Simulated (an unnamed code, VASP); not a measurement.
# Cross-check of Zr3ScN between VASP and the unnamed code

Wanted: the spread between two codes on one cell, functional and k mesh. The cell is taken from a series of runs on this material, whose earlier steps may have relaxed, scaled, displaced or heated it; both programs get it as it stands.

Calculated with the unnamed code; plane waves, with VASP 6.6.1 beside it; LDA.

The structure was built from a prototype and need not be the compound's stable phase.

### Step 1. Set-up

It takes space group Pm-3m (No. 221, cubic). The conventional cell has a = 4.635 Å, b = 4.635 Å, c = 4.635 Å, α = 90.00°, β = 90.00°, γ = 90.00°. Nearest to Zr lie 2 N at 2.32 Å. Sc has 12 Zr at 3.28 Å nearest. Nearest to N lie 6 Zr at 2.32 Å. As first built, before any earlier steps moved the atoms or strained the cell (in the runner's words): all Al replaced by Sc and Ti replaced by Zr in the Pm-3m structure of Ti3AlN. Farther neighbours and most contacts between anions are not listed.

### Step 2. The unnamed code: relaxation of cell and atoms, LDA

The unnamed code runs on its default PAW (the set named soft_2) files.

The relaxed volume is the usual yardstick between codes: in a stiff, nearly cubic crystal its relative difference is about their pressure difference at one cell divided by the bulk modulus.

The input, input.yaml:

```yaml
crystal:
  lattice:
    - [4.63531056, 0.0, 0.0]
    - [0.0, 4.63531056, 0.0]
    - [0.0, 0.0, 4.63531056]
  atoms:
    - { symbol: Zr, position: [0.0, 0.5, 0.5] }
    - { symbol: Zr, position: [0.5, 0.5, 0.0] }
    - { symbol: Zr, position: [0.5, 0.0, 0.5] }
    - { symbol: Sc, position: [0.0, 0.0, 0.0] }
    - { symbol: "N", position: [0.5, 0.5, 0.5] }
kpoints:
  mp_grid: { grid: [5, 5, 5] }
scf:
  occupations: { method: fermi_dirac, width: 0.05 }
hamiltonian:
  xc: lda
output:
  forces: true
  stress: true
relax:
  f_tol: 0.02
  max_steps: 50
  cell: {}
```

On the command line:

```bash
dft run input.yaml --threads 1 --pin off --max-ram 4096MiB --backend cpu --events-out ev --progress --plain --runs-dir out
```

Numbers of over 12 decimals in the logs are rounded to 6 here.

The program printed:

```text
Engine: dft, aarch64-unknown-linux-gnu
Pseudopotentials: kind: paw
Pseudopotential: Zr, paw, valence charge 12, recommended cutoff 420 eV (normal), Zr.paw
Pseudopotential: Sc, paw, valence charge 11, recommended cutoff 420 eV (normal), Sc.paw
Pseudopotential: N, paw, valence charge 5, recommended cutoff 420 eV (normal), N.paw
Functional definition: SPW92
  exchange = slater_x
  correlation = pw_c
Crystal: 5 atoms, lattice volume = 99.595 Å³
Basis set: ecut = 420 eV, 1935 PW (Γ)
Bands: 32, of which v1, the nominal top of the filled ones, is band 26 counted from 1 (25 counted from 0)
Symmetry: 48 space group operations
Space group: Pm-3m (ITA 221), of the structure as read, at distance tolerance 4.6e-5 Å
k-points: 10 of 125
Non-local potential: Zr, projectors of the file, l = 0: 3, l = 1: 2, l = 2: 2, l = 3: 2
Non-local potential: Sc, projectors of the file, l = 0: 3, l = 1: 2, l = 2: 3, l = 3: 1
Non-local potential: N, projectors of the file, l = 0: 2, l = 1: 2, l = 2: 1
PAW form: soft (Blöchl's): semilocal exchange-correlation on the pseudo side does not see the compensation charge
PAW frozen core: Zr, regenerated for the run's functional, and the local potential with it (the file was generated under x = pbe(κ = 0.804, μ = 0.219515), c = pbe(β = 0.066725))
PAW frozen core: Sc, regenerated for the run's functional, and the local potential with it (the file was generated under x = pbe(κ = 0.804, μ = 0.219515), c = pbe(β = 0.066725))
PAW frozen core: N, regenerated for the run's functional, and the local potential with it (the file was generated under x = pbe(κ = 0.804, μ = 0.219515), c = pbe(β = 0.066725))
PAW one-centre angular grid: Zr, 590 points (default); XC on 64 Gauss nodes
PAW one-centre angular grid: Sc, 590 points (default); XC on 64 Gauss nodes
PAW one-centre angular grid: N, 110 points (default); XC on 64 Gauss nodes
Initial density: superposition of atomic densities (neutral atoms: chi_scale 0, normalization atom), corrected by the library's trained network
Initial wavefunctions: pseudopotential atomic-orbital guess
Functional: x = slater, c = lda
SCF iter   1: F=—  HF=-14699.006073 eV  |F-HF|=—  |Δ(HF+E_count)|=         —  Δρ=7.83e-3  dr2=5.27e-2  ethr=1.77e-3  ⟨swp⟩=4.9  Hψ=1229  notcnv=0
preconditioner: auto → Kerker (q_TF=auto, 2.448 Å⁻¹)  [metal: Δε(μ)=0.030 eV  Ē_g=4.647 eV  σ=0.050 eV  W_gap=0.15  n_scr=26 (ndim 8)  ℏωp=16.6 eV  f_vac=0.000  D(μ)=6.55/eV (n_scr^D=80)]
SCF iter   2: F=—  HF=-14698.997303 eV  |F-HF|=—  |Δ(HF+E_count)|=   8.77e-3  Δρ=4.48e-3  dr2=1.43e-2  ethr=1.01e-4  ⟨swp⟩=1.8  Hψ=426  notcnv=0
SCF iter   3: F=—  HF=-14698.995129 eV  |F-HF|=—  |Δ(HF+E_count)|=   2.17e-3  Δρ=1.96e-3  dr2=5.55e-3  ethr=2.75e-5  ⟨swp⟩=2.0  Hψ=475  notcnv=0
SCF iter   4: F=—  HF=-14698.994079 eV  |F-HF|=—  |Δ(HF+E_count)|=   1.05e-3  Δρ=4.54e-4  dr2=1.86e-4  ethr=1.07e-5  ⟨swp⟩=2.0  Hψ=418  notcnv=0
SCF iter   5: F=—  HF=-14698.994036 eV  |F-HF|=—  |Δ(HF+E_count)|=   4.33e-5  Δρ=1.78e-4  dr2=4.60e-5  ethr=3.57e-7  ⟨swp⟩=2.0  Hψ=415  notcnv=0
SCF iter   6: F=—  HF=-14698.994024 eV  |F-HF|=—  |Δ(HF+E_count)|=   1.13e-5  Δρ=4.70e-5  dr2=1.56e-6  ethr=8.84e-8  ⟨swp⟩=2.0  Hψ=421  notcnv=0
SCF iter   7: F=—  HF=-14698.994024 eV  |F-HF|=—  |Δ(HF+E_count)|=   1.59e-7  Δρ=1.06e-5  dr2=1.39e-7  ethr=2.99e-9  ⟨swp⟩=2.0  Hψ=542  notcnv=0
SCF iter   8: F=-14698.994024 eV  HF=-14698.994024 eV  |F-HF|=2.08e-9  |Δ(HF+E_count)|=   2.03e-8  Δρ=2.11e-6  dr2=5.03e-9  ethr=1.92e-10  ⟨swp⟩=3.5  Hψ=891  notcnv=0
SCF 1 converged in 8 iterations: F = -14698.994024 eV  dr2 = 5.03e-9
  greatest PAW one-centre occupation: 0.998 electrons in one spin orbital (limit 2), on the Sc atom at site 3 (counted from 0), in its partial waves of l = 0
relax step   1: F+E_penalty+E_count = -14698.99402431 eV  Δ(F+E_penalty+E_count) = +0.000e0 eV  max|allowed force component| = 2.877e-29 eV/Å  Δτ_max = 0.0000 Å  P = -11.874 GPa  Ω = 99.595 Å³  (8 SCF iters, dr2 threshold 1.00e-7 eV, accepted)
[...]
relax step   4: F+E_penalty+E_count = -14699.39456994 eV  Δ(F+E_penalty+E_count) = -2.043e-3 eV  max|allowed force component| = 1.052e-29 eV/Å  Δτ_max = 0.0000 Å  P = -0.053 GPa  Ω = 89.839 Å³  energy of the carried Pulay correction = +8.088e-3 eV  (4 SCF iters, dr2 threshold 5.00e-7 eV, accepted)
[...]
relax step   5: F+E_penalty+E_count = -14699.39460484 eV  Δ(F+E_penalty+E_count) = -3.490e-5 eV  max|allowed force component| = 4.654e-30 eV/Å  Δτ_max = 0.0000 Å  P = -0.000 GPa  Ω = 89.806 Å³  energy of the carried Pulay correction = +8.117e-3 eV  (4 SCF iters, dr2 threshold 6.91e-9 eV, accepted)
[...]
relax step   6: F+E_penalty+E_count = -14699.38938763 eV  Δ(F+E_penalty+E_count) = +5.217e-3 eV  max|allowed force component| = 1.609e-29 eV/Å  Δτ_max = 0.0000 Å  P = -0.092 GPa  Ω = 89.806 Å³  stress off target by 9.22e-2 GPa  SCF on the basis re-selected at this cell (its energy is not comparable with the rows above)  (6 SCF iters)
[...]
relax step   7: F+E_penalty+E_count = -14699.38945516 eV  Δ(F+E_penalty+E_count) = -6.753e-5 eV  max|allowed force component| = 7.087e-30 eV/Å  Δτ_max = 0.0000 Å  P = -0.001 GPa  Ω = 89.747 Å³  energy of the carried Pulay correction = +5.032e-5 eV  (4 SCF iters, dr2 threshold 2.12e-8 eV, accepted)
[...]
relax step   8: F+E_penalty+E_count = -14699.38945516 eV  Δ(F+E_penalty+E_count) = -2.290e-9 eV  max|allowed force component| = 7.639e-30 eV/Å  Δτ_max = 0.0000 Å  P = -0.001 GPa  Ω = 89.747 Å³  stress off target by 1.43e-3 GPa  SCF on the basis re-selected at this cell (its energy is not comparable with the rows above)  (4 SCF iters)
basis re-selected at this cell: Δ(F+E_penalty+E_count) = -2.290e-9 eV, ΔP = -0.000 GPa vs the last step (what re-selecting the basis moved, of the pressure what is left beyond the Pulay correction that the steps carried, after the strain that the cell walked since its last selection, with what the two solves' SCF thresholds leave and, on support functions, any second-order correction that the steps lacked; it is no m [...]
SCF converged after 4 iterations
Free energy (F): -14699.389455 eV
Harris-Foulkes:  -14699.389455 eV  (|F-HF|=9.09e-12)
Internal energy: -14699.336684 eV  (E = F + TS)
E sigma→0 (E₀):  -14699.363070 eV
Entropy (-TS):   -0.052771 eV (-10.554 meV/atom)
Fermi energy:    14.069244 eV
--- Per-component energies (eV) ---
  E_band       = -368.063945
  E_kinetic    = 1401.205643
  E_local      = -2771.237083  (includes V_loc(G=0)·N_el)
  E_nonlocal   = 385.938546
  E_hartree    = 892.729231
  E_xc         = -647.790016
  E_vxc        = -781.339137  (∫ρ·V_xc dr)
  E_paw        = -9575.781392  (= ΣΔE_a)
  E_vpaw       = -388.090531  (= ΣTr[D̂ρ^β])
  E_aug_tail   = 0.000173  (compensation charges beyond the density's cutoff)
  E_ewald      = -4385.897956
  E_core_change = 1.496170  (= ΣΔE_core)
  E_smearing   = -0.052771  (= −TS)
  E_closure    = 0.000000  (closes the sum)
  Σ components = -14699.389455   (vs F -14699.389455, Δ=0.00e0)
--- Forces (eV/Å), atoms counted from 1 ---
  atom   1  Zr     0.00000000     0.00000000    -0.00000000
  atom   2  Zr     0.00000000    -0.00000000     0.00000000
  atom   3  Zr     0.00000000     0.00000000     0.00000000
  atom   4  Sc     0.00000000     0.00000000    -0.00000000
  atom   5  N     -0.00000000     0.00000000     0.00000000
  max |Σ_I F_I| component: 1.70e-29 eV/Å
--- Stress (GPa, compression-positive) ---
       -0.001428       0.000000      -0.000000
        0.000000      -0.001428       0.000000
       -0.000000       0.000000      -0.001428
  P = ⅓ Tr σ = -0.0014 GPa (-0.014 kbar)
--- Relaxed structure (6 steps of the walk, 6 accepted, 2 SCFs on fresh bases) ---
  F+E_penalty+E_count = -14699.38945516 eV   max|allowed force component| = 7.639e-30 eV/Å   (the final SCF, on the basis selected at the relaxed cell)
  cell:  # Å, volume = 89.7467 Å³
    - [4.477196, 0, 0]
    - [0, 4.477196, 0.0]
    - [0, 0, 4.477196]
  atoms:
    - { symbol: Zr, position: [0, 0.5, 0.5] }
    - { symbol: Zr, position: [0.5, 0.5, 0] }
    - { symbol: Zr, position: [0.5, 0, 0.5] }
    - { symbol: Sc, position: [0, 0, 0] }
    - { symbol: N, position: [0.5, 0.5, 0.5] }
```

The job ended after 11 s (1 thread of Arm Neoverse V2, shared host; peak memory 0.36 GiB).

[end of part 1 of 2]

[Lines on the potential files, build, host, timing and source positions are cut from VASP's logs without a mark.]

[Logs are printed without paths, hosts, clocks, repeated set-up lines and the standing remarks that a program may print on its own settings, such as how far it seeks lower states.]

[Hosts, paths, dates, database ids (printed as entryN), source tags and the programs' standing remarks are cut or masked in the printed files.]

[VASP runs that did not converge can be left out without a line of their own.]
